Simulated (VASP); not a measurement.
# PrAlH6 (R-3m) in VASP: single point with PBEsol

Aim: the single point of PrAlH6 with PBEsol.

Everything below comes from runs of VASP 6.6.1. Logs are shortened: lines on timing, memory, paths and dates and some standing lists are left out, and cuts for length are marked.

## Step 1: The cell of the first run

The structure is trigonal, space group R-3m (No. 166). The conventional cell has a = 6.466 Å, b = 6.466 Å, c = 6.229 Å, α = 90.00°, β = 90.00°, γ = 120.00°. Within 3.2 Å of Pr (site symmetry -3m) lie 12 H at 2.41 to 2.42 Å and 2 Al at 3.11 Å. Within 2.3 Å of Al (site symmetry -3m) lie 6 H at 1.72 Å. Within 2.3 Å of H (site symmetry m) lie 1 Al at 1.72 Å and 3 H at 2.25 to 2.30 Å.

## Step 2: Single point, PBEsol, collinear spin, ferromagnetic start

Contents of POSCAR:

```
PrAlH6
1.0
    3.2329310000      1.8665340000      2.0763810000
   -3.2329310000      1.8665340000      2.0763810000
    0.0000000000     -3.7330680000      2.0763810000
Pr Al H
1 1 6
Direct
    0.5000000000      0.5000000000      0.5000000000
    0.0000000000      0.0000000000      0.0000000000
    0.9384670000      0.2935660000      0.2935660000
    0.2935660000      0.9384670000      0.2935660000
    0.2935660000      0.2935660000      0.9384670000
    0.0615330000      0.7064340000      0.7064340000
    0.7064340000      0.0615330000      0.7064340000
    0.7064340000      0.7064340000      0.0615330000
```

Contents of INCAR.step1:

```
PREC = Accurate
ENCUT = 520
EDIFF = 1E-6
ISMEAR = 0
SIGMA = 0.05
LREAL = False
LASPH = True
NELM = 200
ALGO = Normal
ISIF = 2
LWAVE = False
LCHARG = True
ISPIN = 2
MAGMOM = 2 0 0 0 0 0 0 0
LMAXMIX = 6
GGA = PS
NBANDS = 25
GGA_COMPAT = False
NEDOS = 2001
LORBIT = 11
```

Contents of KPOINTS.step1:

```
Automatic mesh
0
Gamma
  4 4 4
```

Contents of INCAR.step2:

```
PREC = Accurate
ENCUT = 520
EDIFF = 1E-6
ISMEAR = -5
SIGMA = 0.05
LREAL = False
LASPH = True
NELM = 200
ALGO = Normal
ISIF = 2
LWAVE = False
LCHARG = False
ISPIN = 2
MAGMOM = 2 0 0 0 0 0 0 0
LORBIT = 10
LMAXMIX = 6
GGA = PS
NEDOS = 2001
ICHARG = 11
GGA_COMPAT = False
```

Contents of KPOINTS.step2:

```
Automatic mesh
0
Gamma
  6 6 6
```

Potentials or basis: VASP PAW PBE potentials, release 64 (Pr, Al, H).

Launch:

```bash
$ cat potpaw_PBE.64/Pr/POTCAR potpaw_PBE.64/Al/POTCAR potpaw_PBE.64/H/POTCAR > POTCAR
$ cp INCAR.step1 INCAR
$ cp KPOINTS.step1 KPOINTS
$ mpirun -np 1 vasp_std > vasp.out
$ cp INCAR.step2 INCAR
$ cp KPOINTS.step2 KPOINTS
$ mpirun -np 1 vasp_std > vasp.out
```

OUTCAR:

```text
PREC = Accurate
   ENCUT = 520
   EDIFF = 1E-6
   ISMEAR = -5
   LREAL = False
   LASPH = True
   NELM = 200
   ISIF = 2
   ISPIN = 2
   LORBIT = 10
   GGA = PS
   ICHARG = 11

 ion  position               nearest neighbor table
   1  0.500  0.500  0.500-   2 3.11   2 3.11
   2  0.000  0.000  0.000-   3 1.72   4 1.72   6 1.72   7 1.72   5 1.72   8 1.72   1 3.11   1 3.11

   3  0.938  0.294  0.294-   2 1.72
   4  0.294  0.938  0.294-   2 1.72
   5  0.294  0.294  0.938-   2 1.72
   6  0.062  0.706  0.706-   2 1.72
   7  0.706  0.062  0.706-   2 1.72
   8  0.706  0.706  0.062-   2 1.72

  LATTYP: Found a trigonal (rhomboedric) cell.
 ALAT       =     4.2716683019
 COS(alpha) =    -0.1455863304

  Lattice vectors:

 A1 = (   3.2329310000,   1.8665340000,   2.0763810000)
 A2 = (  -3.2329310000,   1.8665340000,   2.0763810000)
 A3 = (   0.0000000000,  -3.7330680000,   2.0763810000)

Analysis of symmetry for initial positions (statically):
=====================================================================
 Subroutine PRICEL returns:
 Original cell was already a primitive cell.

 Routine SETGRP: Setting up the symmetry group for a
 trigonal (rhombohedral) supercell.

 Subroutine GETGRP returns: Found 12 space group operations
 (whereof 12 operations were pure point group operations)
 out of a pool of 12 trial point group operations.

The static configuration has the point symmetry D_3d.

Analysis of symmetry for dynamics (positions and initial velocities):
=====================================================================
 Subroutine PRICEL returns:
 Original cell was already a primitive cell.

 Routine SETGRP: Setting up the symmetry group for a
 trigonal (rhombohedral) supercell.

 Subroutine GETGRP returns: Found 12 space group operations
 (whereof 12 operations were pure point group operations)
 out of a pool of 12 trial point group operations.

The dynamic configuration has the point symmetry D_3d.

Analysis of structural, dynamic, and magnetic symmetry:
=====================================================================
 Subroutine PRICEL returns:
 Original cell was already a primitive cell.

 Routine SETGRP: Setting up the symmetry group for a
 trigonal (rhombohedral) supercell.

 Subroutine GETGRP returns: Found 12 space group operations
 (whereof 12 operations were pure point group operations)
 out of a pool of 12 trial point group operations.

The overall configuration has the point symmetry D_3d.

 Subroutine INISYM returns: Found 12 space group operations
 (whereof 12 operations are pure point group operations),
 and found     1 'primitive' translations

----------------------------------------------------------------------------------------

                                     Primitive cell

  volume of cell :      75.1780

  direct lattice vectors                    reciprocal lattice vectors
     3.232931000  1.866534000  2.076381000     0.154658420  0.089292060  0.160535727
    -3.232931000  1.866534000  2.076381000    -0.154658420  0.089292060  0.160535727
     0.000000000 -3.733068000  2.076381000     0.000000000 -0.178584121  0.160535727

  length of vectors
     4.271668302  4.271668302  4.271668848     0.240133335  0.240133335  0.240133313

  position of ions in fractional coordinates (direct lattice)
     0.500000000  0.500000000  0.500000000
     0.000000000  0.000000000  0.000000000
     0.938467000  0.293566000  0.293566000
[... 50 lines left out ...]
  0.500000  0.000000  0.000000      3.000000
  0.166667  0.166667  0.000000      6.000000
  0.333333  0.166667  0.000000     12.000000
[... 16 lines left out ...]
  0.500000  0.500000  0.166667      6.000000
 -0.333333  0.500000  0.166667     12.000000
 [... further k-points ...]
   k-points           NKPTS =     32   k-points in BZ     NKDIM =     32   number of bands    NBANDS=     17
   number of dos      NEDOS =   2001   number of ions     NIONS =      8
   total plane-waves  NPLWV =  32768
   dimension x,y,z NGX =    32 NGY =   32 NGZ =   32
   dimension x,y,z NGXF=    64 NGYF=   64 NGZF=   64
   ions per type =               1   1   6
   NGX,Y,Z   is equivalent  to a cutoff of  12.45, 12.45, 12.45 a.u.
   NGXF,Y,Z  is equivalent  to a cutoff of  24.91, 24.91, 24.91 a.u.
 SYSTEM =  unknown system
   PREC   = accura    normal or accurate (medium, high low for compatibility)
   ISTART =      0    job   : 0-new  1-cont  2-samecut
   ICHARG =     11    charge: 1-file 2-atom 10-const
   ISPIN  =      2    spin polarized calculation?
   LNONCOLLINEAR =      F non collinear calculations
   LSORBIT =      F    spin-orbit coupling
   LASPH  =      T    aspherical Exc in radial PAW
   ENCUT  =  520.0 eV  38.22 Ry    6.18 a.u.   7.94  7.94  7.94*2*pi/ulx,y,z
   NELM   =    200;   NELMIN=  2; NELMDL=  0     # of ELM steps
   EDIFF  = 0.1E-05   stopping-criterion for ELM
   LREAL  =      F    real-space projection
   EDIFFG = 0.1E-04   stopping-criterion for IOM
   NSW    =      0    number of steps for IOM
   IBRION =     -1    ionic relax: 0-MD 1-quasi-New 2-CG
   NFREE  =      0    steps in history (QN), initial steepest desc. (CG)
   ISIF   =      2    stress and relaxation
   ISYM   =      2    0-nonsym 1-usesym 2-fastsym
   POTIM  = 0.5000    time-step for ionic-motion
   TEBEG  =    0.0;   TEEND  =   0.0 temperature during run
   PSTRESS=    0.0 pullay stress
   NELECT =      22.0000    total number of electrons
   NUPDOWN=      -1.0000    fix difference up-down
   EMIN   =  10.00;   EMAX   =-10.00  energy-range for DOS
   EFERMI =   0.00;   METHOD = LEGACY
   ISMEAR =    -5;   SIGMA  =   0.05  broadening in eV -4-tet -1-fermi 0-gaus
   EFERMI_NEDOS =   21; number of points for ismear=-14 and -15
   IALGO  =     38    algorithm
   IMIX   =      4    mixing-type and parameters
     AMIX     =   0.40;   BMIX     =  1.00
     AMIX_MAG =   1.60;   BMIX_MAG =  1.00
  volume/ion in A,a.u.               =       9.40        63.42
  Fermi-wavevector in a.u.,A,eV,Ry     =   1.086890  2.053924 16.072963  1.181329
  Thomas-Fermi vector in A             =   2.223037
   LORBIT       =     10    0 simple, 1 ext, 2 COOP (PROOUT), +10 PAW based schemes
   GGA     = PS    functional components
   LHFCALC =     F    Hartree Fock is set to
   AEXX    =    0.0000 exact exchange contribution
   IVDW    =     0    specifies the selected vdW correction
   LEPSILON=     F    determine dielectric tensor
   LRPA    =     F    only Hartree local field effects (RPA)
 spin polarized calculation
 Fermi weights with tetrahedron method with Bloechl corrections
  energy-cutoff  :      520.00
  volume of cell :       75.18
 maximum number of plane-waves:      2046

 number of electron      22.0000001 magnetization       1.9998068

 Free energy of the ion-electron system (eV)
  ---------------------------------------------------
  ext. energy  EPLUGINS =         0.00000000
  ---------------------------------------------------
  free energy    TOTEN  =       -32.21992364 eV

  energy without entropy =      -32.21992364  energy(sigma->0) =      -32.21992364

 E-fermi :   3.8967     XC(G=0):  -9.8045

 val. band max:        3.9024103559   @ k =  -0.3333   0.3333   0.3333
 cond. band min:       3.8719025304   @ k =   0.3333   0.1667   0.1667
 fundamental gap:     -0.0305078255
 Fermi energy:         3.8967014726

 spin component 1

 k-point     1 :       0.0000    0.0000    0.0000
  band No.  band energies     occupation
      1     -31.9908      1.00000
      2     -13.9579      1.00000
      3     -13.8949      1.00000
      4     -13.8949      1.00000
      5      -5.2945      1.00000
      6       0.4279      1.00000
[... 459 lines left out ...]
      6      -1.3799      1.00000
[... 9 lines left out ...]
     16       4.3966      0.00000
     17       4.4362      0.00000

 [... further k-points ...]

 spin component 2

 k-point     1 :       0.0000    0.0000    0.0000
  band No.  band energies     occupation
      1     -31.0526      1.00000
      2     -13.2201      1.00000
      3     -13.2201      1.00000
      4     -13.2176      1.00000
      5      -5.2823      1.00000
      6       0.4735      1.00000
[... 459 lines left out ...]
      6      -1.3373      1.00000
[... 9 lines left out ...]
     16       5.4410      0.00000
     17       5.7952      0.00000

 [... further k-points ...]

------------------------ aborting loop because EDIFF is reached ----------------------------------------

  FORCE on cell =-STRESS in cart. coord.  units (eV):
  Direction    XX          YY          ZZ          XY          YZ          ZX
  --------------------------------------------------------------------------------------
  -------------------------------------------------------------------------------------
  Total       -1.8909415     -1.8909423     -2.0201901      0.0000000      0.0000000     -0.0000000
  in kB      -40.2993492    -40.2993672    -43.0538684      0.0000000      0.0000000     -0.0000000
  external PRESSURE =     -41.2175283 kB  Pullay stress =       0.0000000 kB

 VOLUME and BASIS-vectors are now :
 -----------------------------------------------------------------------------
  energy-cutoff  :      520.00
  volume of cell :       75.18
      direct lattice vectors                 reciprocal lattice vectors
     3.232931000  1.866534000  2.076381000     0.154658420  0.089292060  0.160535727
    -3.232931000  1.866534000  2.076381000    -0.154658420  0.089292060  0.160535727
     0.000000000 -3.733068000  2.076381000     0.000000000 -0.178584121  0.160535727

 POSITION                                       TOTAL-FORCE (eV/Angst)
 -----------------------------------------------------------------------------------
      0.00000      0.00000      3.11457        -0.000000     -0.000000      0.000000
      0.00000      0.00000      0.00000         0.000000     -0.000000      0.000000
      2.08492      1.20373      3.16772        -0.204660     -0.118160      0.276905
     -2.08492      1.20373      3.16772         0.204660     -0.118160      0.276905
      0.00000     -2.40746      3.16772         0.000000      0.236321      0.276905
     -2.08492     -1.20373      3.06142         0.204660      0.118160     -0.276905
      2.08492     -1.20373      3.06142        -0.204660      0.118160     -0.276905
      0.00000      2.40746      3.06142         0.000000     -0.236321     -0.276905
 -----------------------------------------------------------------------------------
    total drift:                                0.000000      0.000000     -0.000000

  FREE ENERGIE OF THE ION-ELECTRON SYSTEM (eV)
  ---------------------------------------------------
  free  energy   TOTEN  =       -32.2199236368 eV

  energy  without entropy=      -32.2199236368  energy(sigma->0) =      -32.21992364

 total charge

# of ion       s       p       d       f       tot
--------------------------------------------------
    1        1.940   5.350   0.441   2.130   9.861
    2        0.362   0.423   0.000   0.000   0.785
    3        0.550   0.006   0.000   0.000   0.556
    4        0.550   0.006   0.000   0.000   0.556
    5        0.550   0.006   0.000   0.000   0.556
    6        0.550   0.006   0.000   0.000   0.556
    7        0.550   0.006   0.000   0.000   0.556
    8        0.550   0.006   0.000   0.000   0.556
--------------------------------------------------
tot          5.604   5.808   0.441   2.130  13.983

 magnetization (x)

# of ion       s       p       d       f       tot
--------------------------------------------------
    1       -0.014  -0.036   0.020   1.938   1.908
    2        0.000  -0.004   0.000   0.000  -0.004
    3       -0.009   0.000   0.000   0.000  -0.009
    4       -0.009   0.000   0.000   0.000  -0.009
    5       -0.009   0.000   0.000   0.000  -0.009
    6       -0.009   0.000   0.000   0.000  -0.009
    7       -0.009   0.000   0.000   0.000  -0.009
    8       -0.009   0.000   0.000   0.000  -0.009
--------------------------------------------------
tot         -0.071  -0.038   0.020   1.938   1.850
```

Run time: 2.8 min. Hardware: 1 thread of Intel Xeon 8481C, shared host; peak memory 0.25 GiB.

Results:

| Item | Value |
| --- | --- |
| Net moment | 2.00 μB per cell |
| Site moments | Pr +1.91; Al -0.00; H -0.01 μB |
| Valence electrons inside the program's atomic spheres | Pr 9.86; Al 0.79; H 0.56 |

Caveat: the k points lie up to 0.38 Å⁻¹ apart; the magnetic or orbital state may not be the lowest; the PAW data sets were made with another functional, which shifts forces and pressure a little; spin-orbit coupling is left out, which moves the levels of the heavy elements; semilocal functionals describe open f shells poorly, which spoils levels, moments and volumes. The state reached can hang on the start; a lower one may exist.
